Q: X-ray diffraction on β-InSe, from a single-crystal ingot grown by a modified Bridgman–Stockbarger method, gave the two lattice constants below. They come from "Indium selenide: an insight into electronic band structure and surface excitations" (2017, doi:10.1038/s41598-017-03186-x). What would a calculation have to reproduce?

quantity, as the paper describes it  measured        unit  conditions  method             source
a = b                             4.005 ± 0.004   Å     –           X-ray diffraction  this paper
c                                 16.660 ± 0.004  Å     –           X-ray diffraction  this paper

A: A hexagonal cell of eight atoms. The constant a is the repeat within a layer; c spans two Se–In–In–Se layers and the two van der Waals gaps between them. The diffraction pattern showed only β-InSe peaks, so this is the polytype to compute. The authors report excellent agreement with earlier crystallography, and the usual values I recall, 4.00 and 16.6 Å, support them. That matters because the deposited structure from which I started is larger, at 4.05 and 16.93 Å. The paper's own PBE and HSE06 calculations kept the cell at the measured constants, so they offer no rival prediction.

Q: Which levels of theory did you choose, and why?

A: Lattice constants are ground-state properties, so density functional theory without a hybrid is the sensible place to begin. LDA usually makes bonds too short, yet often holds layers together at a passable distance. PBEsol was designed for lattice constants of solids and should do well in the plane, but it contains no long-range dispersion. PBE+D3(BJ) adds that attraction to a functional that tends to make bonds too long. Plain PBE with a coarse mesh and a low cutoff was a quick look at what happens without it. I had also planned relaxations with PBE at finer settings, optB86b-vdW and rev-vdW-DF2, but they did not finish in time.

Q: How near do the finished ones come?

A: Here are the relaxed cells beside the measured one.

quantity            unit  measured        PBE, coarse k mesh, 300 eV: value, miss  LDA: value, miss         PBE+D3(BJ): value, miss  PBEsol: value, miss
lattice constant a  Å     4.005 ± 0.004   4.099, +0.094 (+2.3 %)                   3.968, −0.037 (−0.9 %)   4.033, +0.028 (+0.7 %)   4.007, +0.002 (+0.1 %)
lattice constant c  Å     16.660 ± 0.004  18.983, +2.323 (+13.9 %)                 16.484, −0.176 (−1.1 %)  16.758, +0.098 (+0.6 %)  17.049, +0.389 (+2.3 %)

PBEsol meets a within the stated error and misses c by 2.3 %. LDA is too small on both axes and PBE+D3(BJ) too large on both, each by at most 1.1 %. Coarse PBE fails badly along c.

Q: What does such a run look like?

A: All were done with VASP. This is the closing LDA relaxation, restarted from a cell already relaxed so that the plane-wave basis fits the new volume.

Input:

    === INCAR ===
    SYSTEM = InSe
      PREC = Accurate
      ENCUT = 600
      EDIFF = 1E-7
      ISMEAR = 0
      SIGMA = 0.03
      LREAL = .FALSE.
      LASPH = .TRUE.
      NELM = 80
      ALGO = Normal
      ISIF = 3
      LWAVE = .FALSE.
      LCHARG = .FALSE.
      GGA = CA
      IBRION = 2
      NSW = 90
      EDIFFG = -0.005
      KPAR = 2
    === KPOINTS ===
    Automatic mesh
    0
    G
      9 9 2
      0 0 0
    === POSCAR ===
    InSe
    1.0
        3.9677855476      0.0000000000      0.0000000000
       -1.9838927738      3.4362030810     -0.0000000000
        0.0000000000      0.0000000000     16.4840187639
      In              Se
         4     4
    Direct
         0.3333333332999970    0.6666666667000030    0.1667681075436339
         0.6666666667000030    0.3333333332999970    0.6667681075436342
         0.3333333332999970    0.6666666667000030    0.3332318924563660
         0.6666666667000030    0.3333333332999970    0.8332318924563658
         0.3333333332999970    0.6666666667000030    0.5894191996921579
         0.6666666667000030    0.3333333332999970    0.0894191996921580
         0.3333333332999970    0.6666666667000030    0.9105808003078421
         0.6666666667000030    0.3333333332999970    0.4105808003078419
    === PAW datasets ===
    In_d Se (LDA set)
    [the cell comes from an earlier relaxation]

Run as:

    mpirun -np 2 vasp_std > vasp.out

What it prints ([...] marks what is left out):

    --- OSZICAR ---
       1 F= -.33328528E+02 E0= -.33328528E+02  d E =-.333285E+02
       2 F= -.33328540E+02 E0= -.33328540E+02  d E =-.122129E-04
    --- OUTCAR ---
     The point group associated with its full space group is D_6h.
     Subroutine INISYM returns: Found 24 space group operations
     Found     24 irreducible k-points:
    [...]
      in kB        0.0820677      0.0820677     -0.1091873      0.0000000      0.0000000      0.0000000
      external PRESSURE =       0.0183160 kB  Pullay stress =       0.0000000 kB
    [...]
     VOLUME and BASIS-vectors are now :
      energy-cutoff  :      600.00
      volume of cell :      224.80
          direct lattice vectors                 reciprocal lattice vectors
         3.968330011 -0.000000000  0.000000000     0.251995171  0.145489480  0.000000000
        -1.984165005  3.436674600  0.000000000     0.000000000  0.290978960  0.000000000
         0.000000000  0.000000000 16.483643777     0.000000000  0.000000000  0.060666198
    [...]
     POSITION                                       TOTAL-FORCE (eV/Angst)
         -0.00000      2.29112      2.74864         0.000000      0.000000     -0.003033
          1.98417      1.14556     10.99046        -0.000000      0.000000     -0.003033
         -0.00000      2.29112      5.49318         0.000000      0.000000      0.003033
          1.98417      1.14556     13.73500        -0.000000     -0.000000      0.003033
         -0.00000      2.29112      9.71581         0.000000     -0.000000      0.000442
          1.98417      1.14556      1.47399        -0.000000     -0.000000      0.000442
         -0.00000      2.29112     15.00965         0.000000      0.000000     -0.000442
          1.98417      1.14556      6.76783        -0.000000      0.000000     -0.000442
    [...]
      FREE ENERGIE OF THE ION-ELECTRON SYSTEM (eV)
      free  energy   TOTEN  =       -33.3285403922 eV
      energy  without entropy=      -33.3285403922  energy(sigma->0) =      -33.32854039
    [...]
     reached required accuracy - stopping structural energy minimisation
    [...]

Time: 2.6 min of wall time (5.1 min of CPU time) on 2 MPI ranks of Intel Xeon Platinum 8488C (Sapphire Rapids), shared host; peak memory 0.43 GiB.

GGA = CA selects LDA, and ISIF = 3 frees both the cell and the atoms. The constants are the lengths of the first and third direct lattice vectors, printed under the volume of the cell. They hardly moved from the input, and the remaining pressure is tiny, so the LDA miss is not an unfinished relaxation.

The next run is the first PBE+D3(BJ) relaxation, which began from the deposited structure.

Input file:

    === INCAR ===
      PREC = Accurate
      ENCUT = 600
      EDIFF = 1E-6
      ISMEAR = 0
      SIGMA = 0.03
      LREAL = F
      LASPH = T
      NELM = 80
      ALGO = Normal
      ISIF = 3
      LWAVE = F
      LCHARG = F
      GGA = PE
      IVDW = 12
      IBRION = 2
      NSW = 90
      EDIFFG = -0.01
      KPAR = 2
    === KPOINTS ===
    Automatic mesh
    0
    Gamma
      9 9 2
    === POSCAR ===
    InSe
    1.0
        4.0500000000      0.0000000000      0.0000000000
       -2.0250000000      3.5074028853      0.0000000000
        0.0000000000      0.0000000000     16.9300000000
    In Se
    4 4
    Direct
        0.3333333333      0.6666666667      0.1570000000
        0.6666666667      0.3333333333      0.6570000000
        0.3333333333      0.6666666667      0.3430000000
        0.6666666667      0.3333333333      0.8430000000
        0.3333333333      0.6666666667      0.6020000000
        0.6666666667      0.3333333333      0.1020000000
        0.3333333333      0.6666666667      0.8980000000
        0.6666666667      0.3333333333      0.3980000000
    === PAW datasets ===
    In_d Se (PBE set)

Command:

    mpirun -np 2 vasp_std > vasp.out

Output ([...] marks what is left out):

    --- OSZICAR ---
       1 F= -.28810831E+02 E0= -.28810635E+02  d E =-.288108E+02
       2 F= -.29910839E+02 E0= -.29910833E+02  d E =-.110001E+01
       3 F= -.30200411E+02 E0= -.30200356E+02  d E =-.138958E+01
    [...]
      19 F= -.30694723E+02 E0= -.30694723E+02  d E =-.530430E-03
      20 F= -.30695019E+02 E0= -.30695019E+02  d E =-.827372E-03
      21 F= -.30695148E+02 E0= -.30695148E+02  d E =-.128775E-03
    --- OUTCAR ---
     The point group associated with its full space group is D_6h.
     Subroutine INISYM returns: Found 24 space group operations
     Found     24 irreducible k-points:
    [...]
      in kB      -0.11805    -0.11805     0.07886     0.00000    -0.00000     0.00000
      external pressure =       -0.05 kB  Pullay stress =        0.00 kB
    [...]
     VOLUME and BASIS-vectors are now :
      energy-cutoff  :      600.00
      volume of cell :      236.05
          direct lattice vectors                 reciprocal lattice vectors
         4.033061864  0.000000000  0.000000000     0.247950573  0.143154330 -0.000000000
        -2.016530932  3.492734029  0.000000000    -0.000000000  0.286308660 -0.000000000
         0.000000000  0.000000000 16.757175866    -0.000000000 -0.000000000  0.059675927
    [...]
     POSITION                                       TOTAL-FORCE (eV/Angst)
         -0.00000      2.32849      2.79235         0.000000     -0.000000     -0.001699
          2.01653      1.16424     11.17094         0.000000      0.000000     -0.001699
         -0.00000      2.32849      5.58624        -0.000000     -0.000000      0.001699
          2.01653      1.16424     13.96482        -0.000000      0.000000      0.001699
         -0.00000      2.32849      9.88181        -0.000000      0.000000      0.006818
          2.01653      1.16424      1.50322         0.000000     -0.000000      0.006818
         -0.00000      2.32849     15.25395        -0.000000      0.000000     -0.006818
          2.01653      1.16424      6.87536        -0.000000     -0.000000     -0.006818
    [...]
      FREE ENERGIE OF THE ION-ELECTRON SYSTEM (eV)
      free  energy   TOTEN  =       -30.6951482524 eV
      energy  without entropy=      -30.6951482524  energy(sigma->0) =      -30.69514825
    [...]
     reached required accuracy - stopping structural energy minimisation
    [...]

It took 25 min of wall time (49 min of CPU time) on 2 MPI ranks of Intel Xeon Platinum 8488C (Sapphire Rapids), shared host; peak memory 0.56 GiB.

IVDW = 12 switches on the dispersion term. The deposited In–In bond of 3.15 Å was suspiciously long; relaxation brought it to 2.794 Å here and to similar lengths with LDA and PBEsol. A restart then gave the tabled c, which differs from this output by only about 0.001 Å. The full chain of relaxations took roughly an hour of CPU time for each of the three finer levels, with no difference in cost that I would trust.

Q: The measured crystal was presumably warm and the computed one has motionless nuclei. Does that change the verdict?

A: It does for the close calls. By a rough rule that I recall, zero-point motion and heat together lengthen such a crystal by 0.1 to 0.5 % in the plane and 0.3 to 0.6 % across the layers, taking the diffraction to be at room temperature. A perfect static calculation should therefore fall slightly below the measured values. Allowing for this makes the PBE+D3(BJ) excess larger and the LDA deficit smaller on both axes. That would put LDA slightly ahead, but the estimate is too rough for a firm ranking of those two. The PBEsol hit in a becomes a slight overestimate, still a good result, while its excess in c grows a little. Spin–orbit coupling was left out as well, but I expect it to matter little for these lengths.

Q: Could the PBEsol error in c come from the sample instead?

A: Hardly. The paper evaluated residual strain but gives the value only in its supplement, which I have not used; in a bulk crystal I would expect strain to shift c by far less than 2.3 %, and a change of stacking should also matter little. Nor is the relaxation to blame: the leftover pressure of −0.013 GPa would shorten c by perhaps 0.1 % at most.

The bond lengths show where the error sits. PBEsol gives In–Se and In–In distances of 2.645 and 2.776 Å, between those of LDA (2.622 and 2.745 Å) and PBE+D3(BJ) (2.661 and 2.794 Å). Its a also lies between theirs, so its layers are of ordinary thickness, yet its c exceeds that of PBE+D3(BJ) by 0.291 Å. The excess must lie in the gaps, as expected when dispersion is missing.

Q: And the 13.9 % from PBE?

A: The sign is expected, but the size is more than I would normally expect from PBE, so I treat it as a possible fault of the run. It used a 5 × 5 × 1 mesh and 300 eV, against 9 × 9 × 2 and 600 eV elsewhere, and the In dataset in place of In_d. With so little attraction between layers, the energy barely changes with c, and a pressure near zero proves little: the restart alone moved c from 18.570 to 18.983 Å. I can't say how much of the miss belongs to the functional; a PBE relaxation at the finer settings would tell.

Q: What do these numbers say about the crystal itself?

A: That its two axes answer to different forces, which the ratio c/a brings out. The measurement gives 4.160 and LDA 4.154, with PBE+D3(BJ) between them: both calculations have nearly the right shape at a slightly wrong scale. PBEsol has the right scale in the plane but a stretched shape, with a ratio 2.3 % too large. The larger deposited cell has a ratio of 4.18, so this reading does not hang on which measured cell one trusts, and thermal expansion alters it only slightly. Covalent bonds fix a, while c also needs an attraction across the gaps. PBE+D3(BJ) supplies it as dispersion; LDA imitates it through an error of its own, so its good shape is partly luck.

Results with r2SCAN are not shown here.
